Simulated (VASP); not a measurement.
# Al16CN14 (a cell with a defect) in VASP: further runs

Runs on Al16CN14 (a cell with a defect). Level: PBE. Tasks: single point.

Everything below comes from runs of VASP 6.6.1. Logs are shortened: lines on timing, memory, paths and dates and some standing lists are left out, and cuts for length are marked.

### 1 The cell of the first run

The cell holds a defect, 31 atoms: a = 6.260 Å, b = 6.260 Å, c = 10.035 Å, α = 90.00°, β = 90.00°, γ = 120.00°.

### 2 Single point, PBE

Contents of INCAR:

```
SYSTEM = Al16CN14
  PREC = Accurate
  ENCUT = 520
  EDIFF = 1E-7
  ISMEAR = 0
  SIGMA = 0.01
  LREAL = Auto
  LASPH = .True.
  NELM = 80
  ALGO = Normal
  ISIF = 2
  LWAVE = .False.
  LCHARG = .False.
  GGA = PE
  NBANDS = 82
```

Contents of KPOINTS:

```
Automatic mesh
0
Gamma
  1 1 1
  0.25 0.25 0.25
```

Contents of POSCAR:

```
Al16CN14
1.0
    6.2595139086      0.0000000608      0.0000000000
   -3.1297570086      5.4208980308      0.0000000000
    0.0000000000      0.0000000000     10.0348065900
Al N C
16 14 1
Direct
    0.3335617487      0.1676197378      0.2514156910
    0.1669911613      0.3315905387      0.4987585623
    0.3347641525      0.1662151863      0.7503562219
    0.1643068462      0.3327866476      1.0003483692
    0.3333470765      0.6664567847      0.2526374125
    0.1682736661      0.8333221266      0.5013192158
    0.3349603544      0.6660885730      0.7498655984
    0.1679222633      0.8337412906      0.9971144071
    0.8282162552      0.1664112177      0.2533313178
    0.6707664894      0.3356708852      0.5006789703
    0.8346997110      0.1664052939      0.7496192776
    0.6660554068      0.3317041196      0.9990347597
    0.8111483149      0.6551870803      0.2521908245
    0.6705057111      0.8343896258      0.5005622873
    0.8359283098      0.6665557440      0.7464455514
    0.6673215525      0.8353029023      0.9975581353
    0.3347879577      0.1665448696      0.4384413690
    0.1627354422      0.3309972239      0.1902034249
    0.3304028743      0.1675261794      0.9425293490
    0.1699845008      0.3319035898      0.6901218933
    0.3344441505      0.6692112964      0.4398298054
    0.3320505225      0.6670487820      0.9413494466
    0.1730876389      0.8338104122      0.6937804137
    0.8321867402      0.1673140022      0.4410307136
    0.6600978712      0.3280621894      0.1870110265
    0.8331868638      0.1687375035      0.9395898646
    0.6673878608      0.3295364476      0.6933923603
    0.6637092464      0.8352467435      0.1858009004
    0.8332102422      0.6673285380      0.9422086757
    0.6681942763      0.8323415500      0.6932854933
    0.8381701780      0.6701728322      0.4388473279
```

Potentials or basis: VASP PAW PBE potentials, release 64 (Al, N, C).

The run is started by

```bash
$ cat potpaw_PBE.64/Al/POTCAR potpaw_PBE.64/N/POTCAR potpaw_PBE.64/C/POTCAR > POTCAR
$ mpirun -np 1 vasp_std > vasp.out
```

OUTCAR:

```text
SYSTEM = Al16CN14
   PREC = Accurate
   ENCUT = 520
   EDIFF = 1E-7
   ISMEAR = 0
   LREAL = Auto
   LASPH = .True.
   NELM = 80
   ISIF = 2
   GGA = PE

 ion  position               nearest neighbor table
   1  0.334  0.168  0.251-  17 1.88  25 1.88  18 1.91  13 3.02   2 3.06   6 3.09  10 3.10   9 3.10
                             4 3.10  12 3.11   5 3.12   8 3.13   5 3.14   9 3.16  13 3.24
   2  0.167  0.332  0.499-  17 1.90  24 1.91  20 1.92  21 1.92   1 3.06   5 3.07   9 3.07  11 3.10
                             3 3.10   7 3.10  14 3.11  10 3.12   6 3.12   6 3.14  10 3.14  14 3.15
   3  0.335  0.166  0.750-  23 1.89  20 1.89  27 1.89  19 1.93   8 3.06  12 3.07   6 3.08  10 3.10
                             4 3.10   2 3.10  15 3.13   7 3.13  11 3.13  11 3.13   7 3.13  15 3.13
   4  0.164  0.333  0.000-  19 1.89  26 1.90  18 1.91  22 1.91  11 3.09   7 3.10   3 3.10   1 3.10
                             5 3.11  16 3.11  12 3.12   8 3.12   9 3.12   8 3.14  12 3.14  16 3.15
   5  0.333  0.666  0.253-  21 1.88  28 1.91  18 1.92  13 3.03   2 3.07   6 3.08  14 3.09   4 3.11
                             9 3.11   1 3.12   8 3.13  16 3.14   1 3.14   9 3.15  13 3.23
   6  0.168  0.833  0.501-  21 1.89  31 1.90  17 1.91  23 1.93  15 3.05   5 3.08   7 3.08   3 3.08
                             1 3.09  10 3.11  14 3.12   2 3.12   2 3.14  14 3.14  10 3.14  13 3.16
   7  0.335  0.666  0.750-  23 1.87  30 1.89  20 1.91  22 1.92  16 3.07   8 3.07   6 3.08  14 3.09
                             4 3.10   2 3.10  15 3.13   3 3.13  11 3.13  11 3.13   3 3.13  15 3.13
   8  0.168  0.834  0.997-  22 1.88  19 1.89  29 1.90   3 3.06   7 3.07  15 3.09  12 3.12  16 3.12
                             4 3.12   1 3.13   5 3.13   4 3.14  16 3.14  12 3.14  13 3.21
   9  0.828  0.166  0.253-  24 1.88  25 1.91  28 1.92  18 1.92  10 3.05  14 3.07   2 3.07   1 3.10
[... 16 lines left out ...]
  18  0.163  0.331  0.190-   4 1.91   1 1.91   9 1.92   5 1.92
  19  0.330  0.168  0.943-   4 1.89   8 1.89  12 1.91   3 1.93
  20  0.170  0.332  0.690-   3 1.89   7 1.91  11 1.91   2 1.92
  21  0.334  0.669  0.440-   5 1.88   6 1.89  14 1.92   2 1.92
  22  0.332  0.667  0.941-   8 1.88  16 1.90   4 1.91   7 1.92
  23  0.173  0.834  0.694-   7 1.87   3 1.89  15 1.90   6 1.93
  24  0.832  0.167  0.441-   9 1.88  10 1.89  14 1.90   2 1.91
  25  0.660  0.328  0.187-   1 1.88  12 1.89  13 1.89   9 1.91
  26  0.833  0.169  0.940-  12 1.89   4 1.90  16 1.90  11 1.91
  27  0.667  0.330  0.693-  11 1.88   3 1.89  15 1.90  10 1.93
  28  0.664  0.835  0.186-  16 1.89  13 1.90   5 1.91   9 1.92
  29  0.833  0.667  0.942-  16 1.89   8 1.90  12 1.91  15 1.96
  30  0.668  0.832  0.693-  15 1.89   7 1.89  11 1.90  14 1.93
  31  0.838  0.670  0.439-  13 1.88   6 1.90  14 1.90  10 1.92

  LATTYP: Found a hexagonal cell.
 ALAT       =     6.2595139086
 C/A-ratio  =     1.6031287312

  Lattice vectors:

 A1 = (   6.2595139086,   0.0000000608,   0.0000000000)
 A2 = (  -3.1297570086,   5.4208980308,   0.0000000000)
 A3 = (   0.0000000000,   0.0000000000,  10.0348065900)

Analysis of symmetry for initial positions (statically):
=====================================================================
 Subroutine PRICEL returns:
 Original cell was already a primitive cell.

 Routine SETGRP: Setting up the symmetry group for a
 hexagonal supercell.

 Subroutine GETGRP returns: Found  1 space group operations
 (whereof  1 operations were pure point group operations)
 out of a pool of 24 trial point group operations.

The static configuration has the point symmetry C_1 .

Analysis of symmetry for dynamics (positions and initial velocities):
=====================================================================
 Subroutine PRICEL returns:
 Original cell was already a primitive cell.

 Routine SETGRP: Setting up the symmetry group for a
 hexagonal supercell.

 Subroutine GETGRP returns: Found  1 space group operations
 (whereof  1 operations were pure point group operations)
 out of a pool of 24 trial point group operations.

The dynamic configuration has the point symmetry C_1 .

 Subroutine INISYM returns: Found  1 space group operations
 (whereof  1 operations are pure point group operations),
 and found     1 'primitive' translations

----------------------------------------------------------------------------------------

                                     Primitive cell

  volume of cell :     340.5029

  direct lattice vectors                    reciprocal lattice vectors
     6.259513909  0.000000061  0.000000000     0.159756813  0.092235641  0.000000000
    -3.129757009  5.420898031  0.000000000    -0.000000002  0.184471279  0.000000000
     0.000000000  0.000000000 10.034806590     0.000000000  0.000000000  0.099653141

  length of vectors
     6.259513909  6.259513910 10.034806590     0.184471279  0.184471279  0.099653141

  position of ions in fractional coordinates (direct lattice)
     0.333561749  0.167619738  0.251415691
     0.166991161  0.331590539  0.498758562
     0.334764153  0.166215186  0.750356222
     0.164306846  0.332786648  0.000348369
     0.333347076  0.666456785  0.252637413
     0.168273666  0.833322127  0.501319216
[... 23 lines left out ...]
     0.668194276  0.832341550  0.693285493
     0.838170178  0.670172832  0.438847328

  ion indices of the primitive-cell ions
   primitive index   ion index
                 1           1
                 2           2
                 3           3
                 4           4
                 5           5
                 6           6
[... 23 lines left out ...]
                30          30
                31          31

----------------------------------------------------------------------------------------

 KPOINTS: Automatic mesh

Automatic generation of k-mesh.
 Grid dimensions read from file:
 generate k-points for:    1    1    1

 Generating k-lattice:

  Cartesian coordinates                     Fractional coordinates (reciprocal lattice)
     0.159756813  0.092235641  0.000000000     1.000000000  0.000000000  0.000000000
    -0.000000002  0.184471279  0.000000000    -0.000000000  1.000000000  0.000000000
     0.000000000  0.000000000  0.099653141     0.000000000  0.000000000  1.000000000

  Length of vectors
     0.184471279  0.184471279  0.099653141

  Shift w.r.t. Gamma in fractional coordinates (k-lattice)
     0.250000000  0.250000000  0.250000000

 Subroutine IBZKPT returns following result:
 ===========================================

 Found      6 irreducible k-points:

 Following reciprocal coordinates:
            Coordinates               Weight
  0.250000  0.250000  0.250000      2.000000
 -0.250000  0.500000  0.250000      2.000000
  0.500000  0.250000  0.250000      2.000000
 -0.250000 -0.250000  0.250000      2.000000
  0.250000  0.500000  0.250000      2.000000
  0.500000 -0.250000  0.250000      2.000000
   k-points           NKPTS =      6   k-points in BZ     NKDIM =      6   number of bands    NBANDS=     82
   number of dos      NEDOS =    301   number of ions     NIONS =     31
   total plane-waves  NPLWV = 184320
   dimension x,y,z NGX =    48 NGY =   48 NGZ =   80
   dimension x,y,z NGXF=    96 NGYF=   96 NGZF=  160
   ions per type =              16  14   1
   NGX,Y,Z   is equivalent  to a cutoff of  12.75, 12.75, 13.25 a.u.
   NGXF,Y,Z  is equivalent  to a cutoff of  25.50, 25.50, 26.51 a.u.
 SYSTEM =  Al16CN14
   PREC   = accura    normal or accurate (medium, high low for compatibility)
   ISTART =      0    job   : 0-new  1-cont  2-samecut
   ICHARG =      2    charge: 1-file 2-atom 10-const
   ISPIN  =      1    spin polarized calculation?
   LNONCOLLINEAR =      F non collinear calculations
   LSORBIT =      F    spin-orbit coupling
   LASPH  =      T    aspherical Exc in radial PAW
   ENCUT  =  520.0 eV  38.22 Ry    6.18 a.u.  11.64 11.64 18.66*2*pi/ulx,y,z
   NELM   =     80;   NELMIN=  2; NELMDL= -5     # of ELM steps
   EDIFF  = 0.1E-06   stopping-criterion for ELM
   LREAL  =      T    real-space projection
   EDIFFG = 0.1E-05   stopping-criterion for IOM
   NSW    =      0    number of steps for IOM
   IBRION =     -1    ionic relax: 0-MD 1-quasi-New 2-CG
   NFREE  =      0    steps in history (QN), initial steepest desc. (CG)
   ISIF   =      2    stress and relaxation
   ISYM   =      2    0-nonsym 1-usesym 2-fastsym
   POTIM  = 0.5000    time-step for ionic-motion
   TEBEG  =    0.0;   TEEND  =   0.0 temperature during run
   PSTRESS=    0.0 pullay stress
   NELECT =     122.0000    total number of electrons
   NUPDOWN=      -1.0000    fix difference up-down
   EMIN   =  10.00;   EMAX   =-10.00  energy-range for DOS
   EFERMI =   0.00;   METHOD = LEGACY
   ISMEAR =     0;   SIGMA  =   0.01  broadening in eV -4-tet -1-fermi 0-gaus
   EFERMI_NEDOS =   21; number of points for ismear=-14 and -15
   IALGO  =     38    algorithm
   IMIX   =      4    mixing-type and parameters
     AMIX     =   0.40;   BMIX     =  1.00
     AMIX_MAG =   1.60;   BMIX_MAG =  1.00
  volume/ion in A,a.u.               =      10.98        74.12
  Fermi-wavevector in a.u.,A,eV,Ry     =   1.162754  2.197286 18.395032  1.351997
  Thomas-Fermi vector in A             =   2.299311
   LORBIT       =      0    0 simple, 1 ext, 2 COOP (PROOUT), +10 PAW based schemes
   GGA     = PE    functional components
   LHFCALC =     F    Hartree Fock is set to
   AEXX    =    0.0000 exact exchange contribution
   IVDW    =     0    specifies the selected vdW correction
   LEPSILON=     F    determine dielectric tensor
   LRPA    =     F    only Hartree local field effects (RPA)
 non-spin polarized calculation
 Gauss-broadening in eV      SIGMA  =   0.01
  energy-cutoff  :      520.00
  volume of cell :      340.50
 maximum number of plane-waves:      9148
 NGX is ok and might be reduce to    48
   NGX = 23   NGY = 23   NGZ = 37

 number of electron     121.9999999 magnetization

 Free energy of the ion-electron system (eV)
  ---------------------------------------------------
  ext. energy  EPLUGINS =         0.00000000
  ---------------------------------------------------
  free energy    TOTEN  =      -225.43433229 eV

  energy without entropy =     -225.43433229  energy(sigma->0) =     -225.43433229

 E-fermi :   6.5861     XC(G=0): -10.7473

 val. band max:        6.5384782959   @ k =  -0.2500   0.5000   0.2500
 cond. band min:       9.1909040459   @ k =   0.2500   0.5000   0.2500
 fundamental gap:      2.6524257499
 Fermi energy:         6.5861491537

 k-point     1 :       0.2500    0.2500    0.2500
  band No.  band energies     occupation
      1      -8.7148      2.00000
      2      -8.2474      2.00000
      3      -8.1492      2.00000
      4      -8.0143      2.00000
      5      -7.7534      2.00000
      6      -7.6734      2.00000
[... 445 lines left out ...]
     72      12.6522      0.00000
     73      12.7344      0.00000
 [bands above 73 left out]

------------------------ aborting loop because EDIFF is reached ----------------------------------------

  FORCE on cell =-STRESS in cart. coord.  units (eV):
  Direction    XX          YY          ZZ          XY          YZ          ZX
  --------------------------------------------------------------------------------------
  -------------------------------------------------------------------------------------
  Total        2.4522279      0.0771504      5.4172949     -0.6129115      0.3884107      0.4670513
  in kB       11.5385321      0.3630179     25.4901389     -2.8839486      1.8275991      2.1976286
  external PRESSURE =      12.4638963 kB  Pullay stress =       0.0000000 kB

 VOLUME and BASIS-vectors are now :
 -----------------------------------------------------------------------------
  energy-cutoff  :      520.00
  volume of cell :      340.50
      direct lattice vectors                 reciprocal lattice vectors
     6.259513909  0.000000061  0.000000000     0.159756813  0.092235641  0.000000000
    -3.129757009  5.420898031  0.000000000    -0.000000002  0.184471279  0.000000000
     0.000000000  0.000000000 10.034806590     0.000000000  0.000000000  0.099653141

 POSITION                                       TOTAL-FORCE (eV/Angst)
 -----------------------------------------------------------------------------------
      1.56333      0.90865      2.52291        -0.204306     -0.062845      0.078687
      0.00749      1.79752      5.00495        -0.148842      0.086899     -0.001852
      1.57525      0.90104      7.52968         0.105198     -0.069026      0.018990
     -0.01306      1.80400      0.00350        -0.123004      0.077273      0.059472
      0.00074      3.61279      2.53517         0.093962     -0.054068     -0.115731
     -1.55478      4.51735      5.03064        -0.107964      0.092863     -0.001526
[... 23 lines left out ...]
      1.57754      4.51204      6.95699        -0.222197      0.123470      0.030717
      3.14906      3.63294      4.40375         0.121302     -0.126283      0.009070
 -----------------------------------------------------------------------------------
    total drift:                                0.004047     -0.002879      0.011805

  FREE ENERGIE OF THE ION-ELECTRON SYSTEM (eV)
  ---------------------------------------------------
  free  energy   TOTEN  =      -225.4343322926 eV

  energy  without entropy=     -225.4343322926  energy(sigma->0) =     -225.43433229
```

Wall time 6.2 min (1 thread of Intel Xeon Platinum 8259CL at 2.50GHz (Skylake/Cascade Lake), shared host); peak memory 0.47 GiB.

What came out:

```yaml
Free_energy: -225.4343 eV
Pressure: 1.2 GPa
Largest_force: 0.264 eV/Å
Band_gap_on_the_k_mesh: 2.65 eV
```

Forces in eV/Å, atoms in the order of the input:
```
Al  -0.204 -0.063  0.079
Al  -0.149  0.087 -0.002
Al   0.105 -0.069  0.019
Al  -0.123  0.077  0.059
Al   0.094 -0.054 -0.116
Al  -0.108  0.093 -0.002
Al   0.123 -0.059 -0.017
Al  -0.143  0.030 -0.002
Al   0.230 -0.126  0.034
Al  -0.126  0.069  0.016
Al   0.124 -0.079 -0.004
Al  -0.101  0.075 -0.116
Al  -0.015  0.171  0.084
Al  -0.085  0.065  0.031
Al   0.121 -0.074  0.011
Al  -0.097  0.065  0.064
N    0.161 -0.117  0.067
N   -0.031  0.154  0.076
N    0.183 -0.056 -0.039
N   -0.175  0.095  0.001
N    0.135 -0.065 -0.076
N    0.129 -0.167  0.084
N   -0.172  0.108 -0.019
N    0.158 -0.079 -0.023
N    0.135 -0.010 -0.202
N    0.154 -0.087  0.013
N   -0.184  0.105 -0.022
N   -0.199 -0.042  0.029
N    0.161 -0.046 -0.069
N   -0.222  0.123  0.031
C    0.121 -0.126  0.009
```

Stress tensor (GPa, compression positive):
```
 1.15 -0.29  0.22
-0.29  0.04  0.18
 0.22  0.18  2.55
```

Levels at points of the mesh, in eV from the valence-band top:
```csv
k point,band 57,band 58,band 59,band 60,band 61,band 62,band 63,band 64,band 65,band 66
"(0.25, 0.25, 0.25)",-1.34,-0.91,-0.58,-0.23,-0.10,2.68,3.22,3.66,4.74,5.33
```

Caveat: the k points lie up to 1.16 Å⁻¹ apart.

### 3 Single point, PBE

Contents of INCAR:

```
SYSTEM = Al16CN14
ALGO = Normal ; EDIFF = 1E-6
ENCUT = 520 ; GGA = PE
ISIF = 2 ; ISMEAR = 0
LASPH = .True. ; LCHARG = .False.
LREAL = Auto ; LWAVE = .False.
NBANDS = 82 ; NELECT = 120.0
NELM = 60 ; PREC = Accurate
SIGMA = 0.01
```

KPOINTS is that of step 2.

Contents of POSCAR:

```
Al16CN14
1.0
    6.2595139086      0.0000000608      0.0000000000
   -3.1297570086      5.4208980308      0.0000000000
    0.0000000000      0.0000000000     10.0348065900
Al N C
16 14 1
Direct
    0.3471611704      0.2041227981      0.2632863660
    0.1642061474      0.3326615165      0.5031648137
    0.3423676092      0.1817981444      0.7470020331
    0.1609667339      0.3322250678      0.9979736400
    0.3446969549      0.6458723442      0.2658316878
    0.1763382235      0.8400713865      0.5083620281
    0.3411475333      0.6621992982      0.7462474562
    0.1637422768      0.8332928146      0.9343810081
    0.8245724907      0.1640782038      0.2540685374
    0.6804505885      0.3394820676      0.5012606165
    0.8348553327      0.1680481218      0.7512303720
    0.6623646355      0.3296744500      0.9958217440
    0.7862114274      0.6438049295      0.2532624198
    0.6794913070      0.8451048877      0.5012590353
    0.8234083709      0.6625370664      0.7437713907
    0.6618302685      0.8352160618      0.9959996979
    0.3404067735      0.1725210640      0.4432488583
    0.1589122809      0.3301799346      0.1907494136
    0.3303667573      0.1725029278      0.9401739971
    0.1674632511      0.3323908796      0.6896827976
    0.3387314495      0.6735127069      0.4458764932
    0.3301537416      0.6634586867      0.9392072718
    0.1722435826      0.8359108683      0.7058722316
    0.8366559395      0.1718455764      0.4393576703
    0.6536826156      0.3220956481      0.1854018860
    0.8299469369      0.1675645702      0.9405481721
    0.6708598844      0.3322247628      0.6905873479
    0.6527558679      0.8324209726      0.1863459405
    0.8240598698      0.6647339821      0.9411268559
    0.6703757270      0.8367607643      0.6899630152
    0.8505700469      0.6795245056      0.4358728925
```

Potentials or basis: VASP PAW PBE potentials, release 64 (Al, N, C).

The run is started by

```bash
$ cat potpaw_PBE.64/Al/POTCAR potpaw_PBE.64/N/POTCAR potpaw_PBE.64/C/POTCAR > POTCAR
$ mpirun -np 1 vasp_std > vasp.out
```

Wall time 6.2 min (1 thread of Intel Xeon Platinum 8259CL at 2.50GHz (Skylake/Cascade Lake), shared host); peak memory 0.47 GiB.

The run converged. Its results:

| Quantity | Value |
| --- | --- |
| Free energy | -239.2160 eV |
| Largest force | 0.282 eV/Å |

Forces on the atoms (eV/Å):
```
Al  -0.059 -0.095  0.018
Al  -0.097  0.037 -0.005
Al   0.076 -0.097 -0.002
Al  -0.113  0.073  0.027
Al   0.083 -0.037 -0.148
Al  -0.110  0.148  0.003
Al   0.123 -0.114 -0.024
Al  -0.203  0.094  0.036
Al   0.118 -0.073  0.003
Al  -0.148  0.004 -0.008
Al   0.168 -0.064  0.015
Al  -0.107  0.071 -0.019
Al   0.026  0.089 -0.002
Al  -0.136  0.089 -0.019
Al   0.136 -0.045  0.052
Al  -0.111  0.049  0.045
N    0.148 -0.115  0.189
N   -0.093  0.136  0.007
N    0.149 -0.105 -0.065
N   -0.196  0.135  0.016
N    0.176 -0.065 -0.066
N    0.232 -0.136  0.085
N   -0.183  0.099 -0.027
N    0.180 -0.074 -0.025
N   -0.029  0.003  0.019
N    0.163 -0.087 -0.005
N   -0.207  0.130 -0.074
N   -0.184  0.033 -0.024
N    0.183 -0.042 -0.075
N   -0.176  0.085  0.045
C    0.194 -0.126  0.029
```

Levels at points of the mesh, in eV from the Fermi level:
| k point | band 56 | band 57 | band 58 | band 59 | band 60 | band 61 | band 62 | band 63 | band 64 | band 65 |
| --- | --- | --- | --- | --- | --- | --- | --- | --- | --- | --- |
| (0.25, 0.25, 0.25) | -1.21 | -1.01 | -0.73 | -0.56 | -0.08 | 1.16 | 3.41 | 3.95 | 4.23 | 5.00 |

Caveat: the k points lie up to 1.16 Å⁻¹ apart; the cell carries a net charge on a neutralising background, which shifts energy and pressure; the cell is charged against a uniform background, so pressure and absolute levels hang on convention.

(Continued in part 2 of 2.)
